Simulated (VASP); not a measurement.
# NaCa3 (I4/mmm) in VASP: notebook

Runs on NaCa3. Level: PBEsol. Tasks: single point.

Program: VASP 6.6.1. These are calculated values, not measurements. Logs are shortened: lines on timing, memory, paths and dates and some standing lists are left out, and cuts for length are marked.

## 1. The crystal as given

It takes space group I4/mmm (No. 139, tetragonal). The conventional cell has a = 5.426 Å, b = 5.426 Å, c = 11.473 Å, α = 90.00°, β = 90.00°, γ = 90.00°. Around Na (site symmetry 4/mmm) lie 12 Ca at 3.84 to 3.95 Å. Around Ca (site symmetry -4m2) lie 8 Ca at 3.84 to 3.95 Å and 4 Na at 3.95 Å. Around Ca (site symmetry 4/mmm) lie 4 Na at 3.84 Å and 8 Ca at 3.95 Å.

The cell comes from a database or a generator and needn't be the stable form of this composition.

## 2. Single point, PBEsol

Contents of INCAR:

```
PREC = Accurate
ENCUT = 520
EDIFF = 1E-6
ISMEAR = 0
SIGMA = 0.05
LREAL = False
LASPH = True
NELM = 100
ALGO = Fast
ISIF = 2
LWAVE = False
LCHARG = False
GGA = PS
NBANDS = 26
```

Contents of KPOINTS:

```
Automatic mesh
0
Gamma
  7 7 7
```

Contents of POSCAR:

```
NaCa3
1.0
   -2.7130650000      2.7130650000      5.7366350000
    2.7130650000     -2.7130650000      5.7366350000
    2.7130650000      2.7130650000     -5.7366350000
Na Ca
1 3
Direct
    0.0000000000      0.0000000000      0.0000000000
    0.7500000000      0.2500000000      0.5000000000
    0.2500000000      0.7500000000      0.5000000000
    0.5000000000      0.5000000000      0.0000000000
```

Potentials or basis: VASP PAW PBE potentials, release 64 (Na_pv, Ca_sv).

The run is started by

```sh
$ cat potpaw_PBE.64/Na_pv/POTCAR potpaw_PBE.64/Ca_sv/POTCAR > POTCAR
$ mpirun -np 1 vasp_std > vasp.out
```

OUTCAR:

```text
PREC = Accurate
   ENCUT = 520
   EDIFF = 1E-6
   ISMEAR = 0
   LREAL = False
   LASPH = True
   NELM = 100
   ISIF = 2
   GGA = PS

 ion  position               nearest neighbor table
   1  0.000  0.000  0.000-
   2  0.750  0.250  0.500-
   3  0.250  0.750  0.500-
   4  0.500  0.500  0.000-

  LATTYP: Found a body centered tetragonal cell.
 ALAT       =     5.4261300000
 C/A-ratio  =     2.1144480505

  Lattice vectors:

 A1 = (  -2.7130650000,   2.7130650000,   5.7366350000)
 A2 = (   2.7130650000,  -2.7130650000,   5.7366350000)
 A3 = (   2.7130650000,   2.7130650000,  -5.7366350000)

Analysis of symmetry for initial positions (statically):
=====================================================================
 Subroutine PRICEL returns:
 Original cell was already a primitive cell.

 Routine SETGRP: Setting up the symmetry group for a
 body centered tetragonal supercell.

 Subroutine GETGRP returns: Found 16 space group operations
 (whereof 16 operations were pure point group operations)
 out of a pool of 16 trial point group operations.

The static configuration has the point symmetry D_4h.

Analysis of symmetry for dynamics (positions and initial velocities):
=====================================================================
 Subroutine PRICEL returns:
 Original cell was already a primitive cell.

 Routine SETGRP: Setting up the symmetry group for a
 body centered tetragonal supercell.

 Subroutine GETGRP returns: Found 16 space group operations
 (whereof 16 operations were pure point group operations)
 out of a pool of 16 trial point group operations.

The dynamic configuration has the point symmetry D_4h.

 Subroutine INISYM returns: Found 16 space group operations
 (whereof 16 operations are pure point group operations),
 and found     1 'primitive' translations

----------------------------------------------------------------------------------------

                                     Primitive cell

  volume of cell :     168.9031

  direct lattice vectors                    reciprocal lattice vectors
    -2.713065000  2.713065000  5.736635000     0.000000000  0.184293410  0.087159110
     2.713065000 -2.713065000  5.736635000     0.184293410  0.000000000  0.087159110
     2.713065000  2.713065000 -5.736635000     0.184293410  0.184293410  0.000000000

  length of vectors
     6.901479878  6.901479878  6.901479878     0.203864591  0.203864591  0.260630240

  position of ions in fractional coordinates (direct lattice)
     0.000000000  0.000000000  0.000000000
     0.750000000  0.250000000  0.500000000
     0.250000000  0.750000000  0.500000000
     0.500000000  0.500000000  0.000000000

  ion indices of the primitive-cell ions
   primitive index   ion index
                 1           1
                 2           2
                 3           3
                 4           4

----------------------------------------------------------------------------------------

 KPOINTS: Automatic mesh

Automatic generation of k-mesh.
 Grid dimensions read from file:
 generate k-points for:    7    7    7

 Generating k-lattice:

  Cartesian coordinates                     Fractional coordinates (reciprocal lattice)
     0.000000000  0.026327630  0.012451301     0.142857143  0.000000000 -0.000000000
     0.026327630  0.000000000  0.012451301     0.000000000  0.142857143 -0.000000000
     0.026327630  0.026327630  0.000000000     0.000000000  0.000000000  0.142857143

  Length of vectors
     0.029123513  0.029123513  0.037232891

  Shift w.r.t. Gamma in fractional coordinates (k-lattice)
     0.000000000  0.000000000  0.000000000

 Subroutine IBZKPT returns following result:
 ===========================================

 Found     40 irreducible k-points:

 Following reciprocal coordinates:
            Coordinates               Weight
  0.000000  0.000000  0.000000      1.000000
  0.142857  0.000000  0.000000      8.000000
  0.285714 -0.000000  0.000000      8.000000
  0.428571  0.000000  0.000000      8.000000
  0.142857  0.142857  0.000000      8.000000
  0.285714  0.142857  0.000000     16.000000
[... 16 lines left out ...]
 -0.142857  0.285714  0.142857      8.000000
 -0.428571  0.428571  0.142857      8.000000
 [... further k-points ...]
   k-points           NKPTS =     40   k-points in BZ     NKDIM =     40   number of bands    NBANDS=     26
   number of dos      NEDOS =    301   number of ions     NIONS =      4
   total plane-waves  NPLWV = 157464
   dimension x,y,z NGX =    54 NGY =   54 NGZ =   54
   dimension x,y,z NGXF=   108 NGYF=  108 NGZF=  108
   ions per type =               1   3
   NGX,Y,Z   is equivalent  to a cutoff of  13.01, 13.01, 13.01 a.u.
   NGXF,Y,Z  is equivalent  to a cutoff of  26.02, 26.02, 26.02 a.u.
 SYSTEM =  unknown system
   PREC   = accura    normal or accurate (medium, high low for compatibility)
   ISTART =      0    job   : 0-new  1-cont  2-samecut
   ICHARG =      2    charge: 1-file 2-atom 10-const
   ISPIN  =      1    spin polarized calculation?
   LNONCOLLINEAR =      F non collinear calculations
   LSORBIT =      F    spin-orbit coupling
   LASPH  =      T    aspherical Exc in radial PAW
   ENCUT  =  520.0 eV  38.22 Ry    6.18 a.u.  12.83 12.83 12.83*2*pi/ulx,y,z
   NELM   =    100;   NELMIN=  2; NELMDL= -5     # of ELM steps
   EDIFF  = 0.1E-05   stopping-criterion for ELM
   LREAL  =      F    real-space projection
   EDIFFG = 0.1E-04   stopping-criterion for IOM
   NSW    =      0    number of steps for IOM
   IBRION =     -1    ionic relax: 0-MD 1-quasi-New 2-CG
   NFREE  =      0    steps in history (QN), initial steepest desc. (CG)
   ISIF   =      2    stress and relaxation
   ISYM   =      2    0-nonsym 1-usesym 2-fastsym
   POTIM  = 0.5000    time-step for ionic-motion
   TEBEG  =    0.0;   TEEND  =   0.0 temperature during run
   PSTRESS=    0.0 pullay stress
   NELECT =      37.0000    total number of electrons
   NUPDOWN=      -1.0000    fix difference up-down
   EMIN   =  10.00;   EMAX   =-10.00  energy-range for DOS
   EFERMI =   0.00;   METHOD = LEGACY
   ISMEAR =     0;   SIGMA  =   0.05  broadening in eV -4-tet -1-fermi 0-gaus
   EFERMI_NEDOS =   21; number of points for ismear=-14 and -15
   IALGO  =     68    algorithm
   IMIX   =      4    mixing-type and parameters
     AMIX     =   0.40;   BMIX     =  1.00
     AMIX_MAG =   1.60;   BMIX_MAG =  1.00
  volume/ion in A,a.u.               =      42.23       284.95
  Fermi-wavevector in a.u.,A,eV,Ry     =   0.986877  1.864926 13.251061  0.973926
  Thomas-Fermi vector in A             =   2.118290
   LORBIT       =      0    0 simple, 1 ext, 2 COOP (PROOUT), +10 PAW based schemes
   GGA     = PS    functional components
   LHFCALC =     F    Hartree Fock is set to
   AEXX    =    0.0000 exact exchange contribution
   IVDW    =     0    specifies the selected vdW correction
   LEPSILON=     F    determine dielectric tensor
   LRPA    =     F    only Hartree local field effects (RPA)
 non-spin polarized calculation
 RMM-DIIS sequential band-by-band and
 Gauss-broadening in eV      SIGMA  =   0.05
  energy-cutoff  :      520.00
  volume of cell :      168.90
 maximum number of plane-waves:      4574
 NGX is ok and might be reduce to    54
   NGX = 25   NGY = 25   NGZ = 25

 number of electron      37.0000004 magnetization

 Free energy of the ion-electron system (eV)
  ---------------------------------------------------
  ext. energy  EPLUGINS =         0.00000000
  ---------------------------------------------------
  free energy    TOTEN  =        -7.48302710 eV

  energy without entropy =       -7.47663546  energy(sigma->0) =       -7.47983128

 E-fermi :   1.4509     XC(G=0):  -7.4354

 val. band max:        1.4298165651   @ k =   0.1429   0.0000   0.0000
 cond. band min:       1.4517175713   @ k =  -0.2857   0.1429  -0.0000
 fundamental gap:      0.0219010062
 Fermi energy:         1.4508542388

 k-point     1 :       0.0000    0.0000    0.0000
  band No.  band energies     occupation
      1     -40.7295      2.00000
      2     -40.6441      2.00000
      3     -40.6328      2.00000
      4     -22.7274      2.00000
      5     -22.7274      2.00000
      6     -22.7174      2.00000
[... 18 lines left out ...]
     25       2.5836      0.00000
     26       4.0243      0.00000

 k-point     2 :       0.1429    0.0000    0.0000
  band No.  band energies     occupation
      1     -40.7295      2.00000
      2     -40.6436      2.00000
      3     -40.6334      2.00000
      4     -22.7274      2.00000
      5     -22.7273      2.00000
      6     -22.7174      2.00000
[... 18 lines left out ...]
     25       2.6457      0.00000
     26       4.0469      0.00000

 k-point     3 :       0.2857   -0.0000    0.0000
  band No.  band energies     occupation
      1     -40.7293      2.00000
      2     -40.6421      2.00000
      3     -40.6350      2.00000
      4     -22.7274      2.00000
      5     -22.7272      2.00000
      6     -22.7173      2.00000
[... 18 lines left out ...]
     25       2.9488      0.00000
     26       3.7863      0.00000

 k-point     4 :       0.4286    0.0000    0.0000
  band No.  band energies     occupation
      1     -40.7292      2.00000
      2     -40.6398      2.00000
      3     -40.6373      2.00000
      4     -22.7274      2.00000
      5     -22.7272      2.00000
      6     -22.7173      2.00000
[... 18 lines left out ...]
     25       3.2872      0.00000
     26       3.4897      0.00000

 k-point     5 :       0.1429    0.1429    0.0000
  band No.  band energies     occupation
      1     -40.7294      2.00000
      2     -40.6431      2.00000
      3     -40.6339      2.00000
      4     -22.7275      2.00000
      5     -22.7273      2.00000
      6     -22.7174      2.00000
[... 18 lines left out ...]
     25       2.8565      0.00000
     26       4.1860      0.00000

 k-point     6 :       0.2857    0.1429    0.0000
  band No.  band energies     occupation
      1     -40.7293      2.00000
      2     -40.6417      2.00000
      3     -40.6353      2.00000
      4     -22.7275      2.00000
      5     -22.7272      2.00000
      6     -22.7173      2.00000
[... 427 lines left out ...]
 k-point    21 :       0.4286    0.2857    0.1429
  band No.  band energies     occupation
      1     -40.7291      2.00000
      2     -40.6389      2.00000
      3     -40.6383      2.00000
      4     -22.7279      2.00000
      5     -22.7277      2.00000
      6     -22.7173      2.00000
[... 18 lines left out ...]
     25       3.3980      0.00000
     26       3.7812      0.00000

 k-point    22 :      -0.2857    0.2857    0.1429
  band No.  band energies     occupation
      1     -40.7292      2.00000
      2     -40.6397      2.00000
      3     -40.6374      2.00000
      4     -22.7275      2.00000
      5     -22.7272      2.00000
      6     -22.7173      2.00000
[... 18 lines left out ...]
     25       3.3687      0.00000
     26       3.9119      0.00000

 k-point    23 :      -0.1429    0.2857    0.1429
  band No.  band energies     occupation
      1     -40.7293      2.00000
      2     -40.6398      2.00000
      3     -40.6373      2.00000
      4     -22.7274      2.00000
      5     -22.7272      2.00000
      6     -22.7173      2.00000
[... 18 lines left out ...]
     25       3.1781      0.00000
     26       3.5410      0.00000

 k-point    24 :      -0.4286    0.4286    0.1429
  band No.  band energies     occupation
      1     -40.7291      2.00000
      2     -40.6394      2.00000
      3     -40.6378      2.00000
      4     -22.7277      2.00000
      5     -22.7276      2.00000
      6     -22.7173      2.00000
[... 18 lines left out ...]
     25       3.4733      0.00000
     26       3.9233      0.00000

 [... further k-points ...]

------------------------ aborting loop because EDIFF is reached ----------------------------------------

  FORCE on cell =-STRESS in cart. coord.  units (eV):
  Direction    XX          YY          ZZ          XY          YZ          ZX
  --------------------------------------------------------------------------------------
  -------------------------------------------------------------------------------------
  Total       -0.8796865     -0.8796865     -0.9470463      0.0000000     -0.0000000      0.0000000
  in kB       -8.3445113     -8.3445113     -8.9834710      0.0000000     -0.0000000      0.0000000
  external PRESSURE =      -8.5574978 kB  Pullay stress =       0.0000000 kB

 VOLUME and BASIS-vectors are now :
 -----------------------------------------------------------------------------
  energy-cutoff  :      520.00
  volume of cell :      168.90
      direct lattice vectors                 reciprocal lattice vectors
    -2.713065000  2.713065000  5.736635000     0.000000000  0.184293410  0.087159110
     2.713065000 -2.713065000  5.736635000     0.184293410  0.000000000  0.087159110
     2.713065000  2.713065000 -5.736635000     0.184293410  0.184293410  0.000000000

 POSITION                                       TOTAL-FORCE (eV/Angst)
 -----------------------------------------------------------------------------------
      0.00000      0.00000      0.00000         0.000000     -0.000000     -0.000000
      0.00000      2.71306      2.86832         0.000000      0.000000      0.000000
      2.71306      0.00000      2.86832        -0.000000     -0.000000     -0.000000
      0.00000      0.00000      5.73663         0.000000     -0.000000     -0.000000
 -----------------------------------------------------------------------------------
    total drift:                                0.000000      0.000000      0.000000

  FREE ENERGIE OF THE ION-ELECTRON SYSTEM (eV)
  ---------------------------------------------------
  free  energy   TOTEN  =        -7.4830271039 eV

  energy  without entropy=       -7.4766354593  energy(sigma->0) =       -7.47983128
```

Run time: 10 min. Hardware: 1 thread of Intel Xeon Platinum 8488C (Sapphire Rapids), shared host; peak memory 0.47 GiB.

What came out:

```
Free energy            : -7.4830 eV
Pressure               : -0.9 GPa
Band gap on the k mesh : none (metal or under the smearing width)
```

Levels at points of the mesh, in eV from the Fermi level:
```tsv
k point	band 16	band 17	band 18	band 19	band 20	band 21
(0.00, 0.00, 0.00)	-3.87	-0.28	0.11	0.73	0.79	0.79
```

Caveat: the PAW data sets were made with another functional, which shifts forces and pressure a little.

## 3. Single point, PBEsol

Contents of INCAR:

```
  ALGO = Fast
  EDIFF = 1E-7
  ENCUT = 520
  GGA = PS
  ISIF = 2
  ISMEAR = 0
  LASPH = T
  LCHARG = F
  LREAL = F
  LWAVE = F
  NBANDS = 26
  NELM = 100
  PREC = Accurate
  SIGMA = 0.05
```

Contents of KPOINTS:

```
k-points
0
Gamma
  7 7 7
```

POSCAR is that of step 2.

Potentials or basis: VASP PAW PBE potentials, release 64 (Na_pv, Ca_sv).

The run is started by

```sh
$ cat potpaw_PBE.64/Na_pv/POTCAR potpaw_PBE.64/Ca_sv/POTCAR > POTCAR
$ mpirun -np 1 vasp_std > vasp.out
```

It took 15 min on 1 thread of Intel Xeon Platinum 8488C (Sapphire Rapids), shared host; peak memory 0.47 GiB.

It converged, with:

| Property | Result |
| --- | --- |
| Free energy | -7.4830 eV |
| Pressure | -0.8 GPa |
| Band gap on the k mesh | none (metal or under the smearing width) |

Levels at points of the mesh, in eV from the Fermi level:
```csv
k point,band 15,band 16,band 17,band 18,band 19,band 20,band 21,band 22
"(0.00, 0.00, 0.00)",-23.10,-3.87,-0.28,0.11,0.74,0.79,0.79,0.88
```

Caveat: the PAW data sets were made with another functional, which shifts forces and pressure a little.
